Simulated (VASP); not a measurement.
# SrSnP (P4/nmm) in VASP: single point with PBEsol

Aim: the single point of SrSnP with PBEsol.

Program: VASP 6.6.1. These are calculated values, not measurements. Logs are shortened: lines on timing, memory, paths and dates and some standing lists are left out, and cuts for length are marked.

### Step 1. The cell of the first run

It takes space group P4/nmm (No. 129, tetragonal). The conventional cell has a = 4.321 Å, b = 4.321 Å, c = 8.888 Å, α = 90.00°, β = 90.00°, γ = 90.00°. Sr (site symmetry 4mm) has 5 P at 3.01 to 3.06 Å and 5 Sn at 3.42 to 3.94 Å within 4.0 Å. Within 3.2 Å of Sn (site symmetry 4mm) lie 1 P at 2.46 Å and 4 Sn at 3.19 Å. Within 3.2 Å of P (site symmetry 4mm) lie 1 Sn at 2.46 Å and 5 Sr at 3.01 to 3.06 Å.

### Step 2. Single point, PBEsol

The input, INCAR:

```
ALGO = Normal ; EDIFF = 1E-6
ENCUT = 520 ; GGA = PS
ISIF = 2 ; ISMEAR = 0
LASPH = True ; LCHARG = True
LELF = True ; LREAL = False
LVHAR = True ; LWAVE = False
NBANDS = 38 ; NELM = 80
PREC = Accurate ; SIGMA = 0.1
```

The input, KPOINTS:

```
k-points
0
Gamma
  8 8 4
```

The input, POSCAR:

```
SrSnP
1.0
    4.3211963732      0.0000000000      0.0000000000
    0.0000000000      4.3211963732      0.0000000000
    0.0000000000      0.0000000000      8.8881105210
Sr Sn P
2 2 2
Direct
    0.0000000000      0.5000000000      0.6675254758
    0.5000000000      0.0000000000      0.3324745242
    0.5000000000      0.0000000000      0.9479529041
    0.0000000000      0.5000000000      0.0520470959
    0.0000000000      0.5000000000      0.3287222869
    0.5000000000      0.0000000000      0.6712777131
```

Potentials or basis: VASP PAW PBE potentials, release 64 (Sr_sv, Sn_d, P).

Run with:

```console
> cat potpaw_PBE.64/Sr_sv/POTCAR potpaw_PBE.64/Sn_d/POTCAR potpaw_PBE.64/P/POTCAR > POTCAR
> mpirun -np 1 vasp_std > vasp.out
```

OUTCAR:

```text
EDIFF = 1E-6
   ENCUT = 520
   GGA = PS
   ISIF = 2
   ISMEAR = 0
   LASPH = True
   LREAL = False
   NELM = 80
   PREC = Accurate

 ion  position               nearest neighbor table
   1  0.000  0.500  0.668-   5 3.01   6 3.06   6 3.06   6 3.06   6 3.06   4 3.42   3 3.94   3 3.94
                             3 3.94   3 3.94   2 4.27   2 4.27   2 4.27   2 4.27
   2  0.500  0.000  0.332-   6 3.01   5 3.06   5 3.06   5 3.06   5 3.06   3 3.42   4 3.94   4 3.94
                             4 3.94   4 3.94   1 4.27   1 4.27   1 4.27   1 4.27
   3  0.500  0.000  0.948-   6 2.46   4 3.19   4 3.19   4 3.19   4 3.19   2 3.42   1 3.94   1 3.94
                             1 3.94   1 3.94
   4  0.000  0.500  0.052-   5 2.46   3 3.19   3 3.19   3 3.19   3 3.19   1 3.42   2 3.94   2 3.94
                             2 3.94   2 3.94
   5  0.000  0.500  0.329-   4 2.46   1 3.01   2 3.06   2 3.06   2 3.06   2 3.06
   6  0.500  0.000  0.671-   3 2.46   2 3.01   1 3.06   1 3.06   1 3.06   1 3.06

  LATTYP: Found a simple tetragonal cell.
 ALAT       =     4.3211963732
 C/A-ratio  =     2.0568633668

  Lattice vectors:

 A1 = (   4.3211963732,   0.0000000000,   0.0000000000)
 A2 = (   0.0000000000,   4.3211963732,   0.0000000000)
 A3 = (   0.0000000000,   0.0000000000,   8.8881105210)

Analysis of symmetry for initial positions (statically):
=====================================================================
 Subroutine PRICEL returns:
 Original cell was already a primitive cell.

 Routine SETGRP: Setting up the symmetry group for a
 simple tetragonal supercell.

 Subroutine GETGRP returns: Found 16 space group operations
 (whereof  8 operations were pure point group operations)
 out of a pool of 16 trial point group operations.

The static configuration has the point symmetry D_2d.
 The point group associated with its full space group is D_4h.

Analysis of symmetry for dynamics (positions and initial velocities):
=====================================================================
 Subroutine PRICEL returns:
 Original cell was already a primitive cell.

 Routine SETGRP: Setting up the symmetry group for a
 simple tetragonal supercell.

 Subroutine GETGRP returns: Found 16 space group operations
 (whereof  8 operations were pure point group operations)
 out of a pool of 16 trial point group operations.

The dynamic configuration has the point symmetry D_2d.
 The point group associated with its full space group is D_4h.

 Subroutine INISYM returns: Found 16 space group operations
 (whereof  8 operations are pure point group operations),
 and found     1 'primitive' translations

----------------------------------------------------------------------------------------

                                     Primitive cell

  volume of cell :     165.9654

  direct lattice vectors                    reciprocal lattice vectors
     4.321196373  0.000000000  0.000000000     0.231417393  0.000000000  0.000000000
     0.000000000  4.321196373  0.000000000     0.000000000  0.231417393  0.000000000
     0.000000000  0.000000000  8.888110521     0.000000000  0.000000000  0.112509852

  length of vectors
     4.321196373  4.321196373  8.888110521     0.231417393  0.231417393  0.112509852

  position of ions in fractional coordinates (direct lattice)
     0.000000000  0.500000000  0.667525476
     0.500000000  0.000000000  0.332474524
     0.500000000  0.000000000  0.947952904
     0.000000000  0.500000000  0.052047096
     0.000000000  0.500000000  0.328722287
     0.500000000  0.000000000  0.671277713

  ion indices of the primitive-cell ions
   primitive index   ion index
                 1           1
                 2           2
                 3           3
                 4           4
                 5           5
                 6           6

----------------------------------------------------------------------------------------

 KPOINTS: k-points

Automatic generation of k-mesh.
 Grid dimensions read from file:
 generate k-points for:    8    8    4

 Generating k-lattice:

  Cartesian coordinates                     Fractional coordinates (reciprocal lattice)
     0.028927174  0.000000000  0.000000000     0.125000000  0.000000000  0.000000000
     0.000000000  0.028927174  0.000000000     0.000000000  0.125000000  0.000000000
     0.000000000  0.000000000  0.028127463     0.000000000  0.000000000  0.250000000

  Length of vectors
     0.028927174  0.028927174  0.028127463

  Shift w.r.t. Gamma in fractional coordinates (k-lattice)
     0.000000000  0.000000000  0.000000000

 Subroutine IBZKPT returns following result:
 ===========================================

 Found     45 irreducible k-points:

 Following reciprocal coordinates:
            Coordinates               Weight
  0.000000  0.000000  0.000000      1.000000
  0.125000  0.000000  0.000000      4.000000
  0.250000  0.000000  0.000000      4.000000
  0.375000  0.000000  0.000000      4.000000
  0.500000  0.000000  0.000000      2.000000
  0.125000  0.125000  0.000000      4.000000
[... 16 lines left out ...]
  0.375000  0.125000  0.250000     16.000000
  0.500000  0.125000  0.250000      8.000000
 [... further k-points ...]
   k-points           NKPTS =     45   k-points in BZ     NKDIM =     45   number of bands    NBANDS=     38
   number of dos      NEDOS =    301   number of ions     NIONS =      6
   total plane-waves  NPLWV =  71680
   dimension x,y,z NGX =    32 NGY =   32 NGZ =   70
   dimension x,y,z NGXF=    64 NGYF=   64 NGZF=  140
   ions per type =               2   2   2
   NGX,Y,Z   is equivalent  to a cutoff of  12.31, 12.31, 13.09 a.u.
   NGXF,Y,Z  is equivalent  to a cutoff of  24.62, 24.62, 26.19 a.u.
 SYSTEM =  unknown system
   PREC   = accura    normal or accurate (medium, high low for compatibility)
   ISTART =      0    job   : 0-new  1-cont  2-samecut
   ICHARG =      2    charge: 1-file 2-atom 10-const
   ISPIN  =      1    spin polarized calculation?
   LNONCOLLINEAR =      F non collinear calculations
   LSORBIT =      F    spin-orbit coupling
   LASPH  =      T    aspherical Exc in radial PAW
   ENCUT  =  520.0 eV  38.22 Ry    6.18 a.u.   8.03  8.03 16.53*2*pi/ulx,y,z
   NELM   =     80;   NELMIN=  2; NELMDL= -5     # of ELM steps
   EDIFF  = 0.1E-05   stopping-criterion for ELM
   LREAL  =      F    real-space projection
   EDIFFG = 0.1E-04   stopping-criterion for IOM
   NSW    =      0    number of steps for IOM
   IBRION =     -1    ionic relax: 0-MD 1-quasi-New 2-CG
   NFREE  =      0    steps in history (QN), initial steepest desc. (CG)
   ISIF   =      2    stress and relaxation
   ISYM   =      2    0-nonsym 1-usesym 2-fastsym
   POTIM  = 0.5000    time-step for ionic-motion
   TEBEG  =    0.0;   TEEND  =   0.0 temperature during run
   PSTRESS=    0.0 pullay stress
   NELECT =      58.0000    total number of electrons
   NUPDOWN=      -1.0000    fix difference up-down
   EMIN   =  10.00;   EMAX   =-10.00  energy-range for DOS
   EFERMI =   0.00;   METHOD = LEGACY
   ISMEAR =     0;   SIGMA  =   0.10  broadening in eV -4-tet -1-fermi 0-gaus
   EFERMI_NEDOS =   21; number of points for ismear=-14 and -15
   IALGO  =     38    algorithm
   IMIX   =      4    mixing-type and parameters
     AMIX     =   0.40;   BMIX     =  1.00
     AMIX_MAG =   1.60;   BMIX_MAG =  1.00
  volume/ion in A,a.u.               =      27.66       186.66
  Fermi-wavevector in a.u.,A,eV,Ry     =   1.153130  2.179100 18.091793  1.329709
  Thomas-Fermi vector in A             =   2.289776
   LORBIT       =      0    0 simple, 1 ext, 2 COOP (PROOUT), +10 PAW based schemes
   GGA     = PS    functional components
   LHFCALC =     F    Hartree Fock is set to
   AEXX    =    0.0000 exact exchange contribution
   IVDW    =     0    specifies the selected vdW correction
   LEPSILON=     F    determine dielectric tensor
   LRPA    =     F    only Hartree local field effects (RPA)
 non-spin polarized calculation
 Gauss-broadening in eV      SIGMA  =   0.10
  energy-cutoff  :      520.00
  volume of cell :      165.97
 maximum number of plane-waves:      4544
   NGX = 17   NGY = 17   NGZ = 33

 number of electron      58.0000010 magnetization

 Free energy of the ion-electron system (eV)
  ---------------------------------------------------
  ext. energy  EPLUGINS =         0.00000000
  ---------------------------------------------------
  free energy    TOTEN  =       -28.28924626 eV

  energy without entropy =      -28.27992384  energy(sigma->0) =      -28.28458505

 E-fermi :   4.6849     XC(G=0):  -9.5461

 val. band max:        4.6710064560   @ k =   0.5000   0.1250   0.0000
 cond. band min:       4.6893528298   @ k =   0.1250   0.0000   0.0000
 fundamental gap:      0.0183463738
 Fermi energy:         4.6848788469

 k-point     1 :       0.0000    0.0000    0.0000
  band No.  band energies     occupation
      1     -30.0294      2.00000
      2     -30.0175      2.00000
      3     -16.8452      2.00000
      4     -16.7715      2.00000
      5     -16.7120      2.00000
      6     -16.6731      2.00000
[... 30 lines left out ...]
     37       8.9189      0.00000
     38       9.0059      0.00000

 k-point     2 :       0.1250    0.0000    0.0000
  band No.  band energies     occupation
      1     -30.0282      2.00000
      2     -30.0172      2.00000
      3     -16.8390      2.00000
      4     -16.7651      2.00000
      5     -16.7153      2.00000
      6     -16.6825      2.00000
[... 30 lines left out ...]
     37       8.9425      0.00000
     38       8.9701      0.00000

 k-point     3 :       0.2500    0.0000    0.0000
  band No.  band energies     occupation
      1     -30.0251      2.00000
      2     -30.0166      2.00000
      3     -16.8208      2.00000
      4     -16.7481      2.00000
      5     -16.7221      2.00000
      6     -16.6977      2.00000
[... 30 lines left out ...]
     37       9.2064      0.00000
[... 781 lines left out ...]
 k-point    23 :       0.3750    0.1250    0.2500
  band No.  band energies     occupation
      1     -30.0204      2.00000
      2     -30.0162      2.00000
      3     -16.7874      2.00000
      4     -16.7346      2.00000
      5     -16.7227      2.00000
      6     -16.7171      2.00000
[... 30 lines left out ...]
     37       9.1752      0.00000
     38       9.4433      0.00000

 k-point    24 :       0.5000    0.1250    0.2500
  band No.  band energies     occupation
      1     -30.0176      2.00000
      2     -30.0176      2.00000
      3     -16.7566      2.00000
      4     -16.7566      2.00000
      5     -16.7180      2.00000
      6     -16.7180      2.00000
[... 30 lines left out ...]
     37       9.6290      0.00000
     38       9.6292      0.00000

 [... further k-points ...]
[... 5 lines left out ...]
  --------------------------------------------------------------------------------------
  -------------------------------------------------------------------------------------
  Total        0.1083740      0.1083740      0.0225855      0.0000000      0.0000000      0.0000000
  in kB        1.0462085      1.0462085      0.2180334      0.0000000      0.0000000      0.0000000
  external PRESSURE =       0.7701501 kB  Pullay stress =       0.0000000 kB

 VOLUME and BASIS-vectors are now :
 -----------------------------------------------------------------------------
  energy-cutoff  :      520.00
  volume of cell :      165.97
      direct lattice vectors                 reciprocal lattice vectors
     4.321196373  0.000000000  0.000000000     0.231417393  0.000000000  0.000000000
     0.000000000  4.321196373  0.000000000     0.000000000  0.231417393  0.000000000
     0.000000000  0.000000000  8.888110521     0.000000000  0.000000000  0.112509852

 POSITION                                       TOTAL-FORCE (eV/Angst)
 -----------------------------------------------------------------------------------
      0.00000      2.16060      5.93304        -0.000000     -0.000000      0.008277
      2.16060      0.00000      2.95507        -0.000000      0.000000     -0.008277
      2.16060      0.00000      8.42551        -0.000000     -0.000000     -0.008341
      0.00000      2.16060      0.46260         0.000000     -0.000000      0.008341
      0.00000      2.16060      2.92172        -0.000000     -0.000000     -0.015158
      2.16060      0.00000      5.96639        -0.000000      0.000000      0.015158
 -----------------------------------------------------------------------------------
    total drift:                                0.000000      0.000000      0.000000

  FREE ENERGIE OF THE ION-ELECTRON SYSTEM (eV)
  ---------------------------------------------------
  free  energy   TOTEN  =       -28.2892462601 eV

  energy  without entropy=      -28.2799238425  energy(sigma->0) =      -28.28458505
```

Run time: 3.3 min. Hardware: 1 thread of AMD EPYC 7R43 (Zen 3), shared host; peak memory 0.38 GiB.

What came out:

- Free energy: -28.2892 eV
- Pressure: 0.1 GPa
- Largest force: 0.015 eV/Å
- Band gap on the k mesh: zero (bands 29 and 30 overlap by 3.02 eV)

Forces on the atoms (eV/Å):
```
Sr   0.000  0.000  0.008
Sr   0.000  0.000 -0.008
Sn   0.000  0.000 -0.008
Sn   0.000  0.000  0.008
P    0.000  0.000 -0.015
P    0.000  0.000  0.015
```

Stress tensor (GPa, compression positive):
```
0.10 0.00 0.00
0.00 0.10 0.00
0.00 0.00 0.02
```

Levels at points of the mesh, in eV from the Fermi level:
```tsv
k point	band 25	band 26	band 27	band 28	band 29	band 30	band 31	band 32	band 33	band 34
(0.00, 0.00, 0.00)	-1.62	-1.51	-0.47	-0.47	0.05	0.05	1.05	2.08	2.72	3.51
(0.50, 0.00, 0.00)	-1.95	-1.95	-1.58	-1.58	1.42	1.42	1.46	1.46	2.87	2.87
(0.50, 0.50, 0.00)	-2.30	-2.30	-1.54	-1.54	-1.45	-1.45	2.57	2.57	3.00	3.00
(0.00, 0.00, 0.50)	-1.63	-1.21	-0.69	-0.69	0.59	0.59	0.67	1.16	1.81	2.87
(0.50, 0.00, 0.50)	-2.54	-2.54	-1.60	-1.60	1.57	1.57	1.97	1.97	2.31	2.31
(0.50, 0.50, 0.50)	-1.95	-1.95	-1.75	-1.75	-0.54	-0.54	0.85	0.85	2.28	2.28
```

Caveat: the PAW data sets were made with another functional, which shifts forces and pressure a little; spin-orbit coupling is left out, which moves the levels of the heavy elements.
